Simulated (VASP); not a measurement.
A run of VASP 6.6.1:

The input INCAR:

```
PREC = Accurate
ENCUT = 520
EDIFF = 1E-6
ISMEAR = -1
SIGMA = 0.05
LREAL = Auto
LASPH = True
NELM = 80
ALGO = Fast
ISIF = 2
LWAVE = False
LCHARG = False
GGA = CA
NELECT = 82.0
NBANDS = 54
```

The input KPOINTS:

```
regular mesh
0
Gamma
  2 2 2
```

Contents of POSCAR:

```
Li4CuP2O8
1.0
    4.9748860000      0.0000000000      0.0000000000
    0.0000000000      6.2169640000      0.0000000000
   -0.0324770000      0.0000000000      5.3077260000
Li Cu P O
4 1 2 8
Direct
    0.9835078271      0.7454924944      0.2998836036
    0.4901665744      0.7099285117      0.7212128132
    0.5170030351      0.1986821864      0.6383336291
    1.0569943452      0.2267183789      0.3364340963
    0.9491191208      0.4605785075      0.8023963558
    1.0144775604      0.0088467619      0.8039601140
    0.4533436308      0.5040241507      0.2103914181
    0.9081626504      0.0142513291      0.0771516842
    0.3230722019      0.0259129697      0.7712342348
    0.9101010322      0.7984926405      0.7035404616
    0.3613760049      0.7115691839      0.3419166702
    0.7703902042      0.5304196711      0.1602192728
    0.3086561111      0.4938101620      0.9215434256
    0.4210422179      0.2845922865      0.3336833891
    0.9181131146      0.1982478908      0.6499393526
```

Potentials or basis: VASP PAW LDA potentials, release 64 (Li_sv, Cu, P, O).

Run with:

```bash
$ cat potpaw_LDA.64/Li_sv/POTCAR potpaw_LDA.64/Cu/POTCAR potpaw_LDA.64/P/POTCAR potpaw_LDA.64/O/POTCAR > POTCAR
$ mpirun -np 1 vasp_std > vasp.out
```

Hardware: 1 thread of Intel(R) Xeon(R) Platinum 8559C (Emerald Rapids), with other jobs on the host.

Question: Estimate the wall time of this run.

Answer: It took 4 min on 1 thread of Intel(R) Xeon(R) Platinum 8559C (Emerald Rapids), on a shared host, peak memory 0.23 GiB. Counts: scf iterations 46, k points 8.
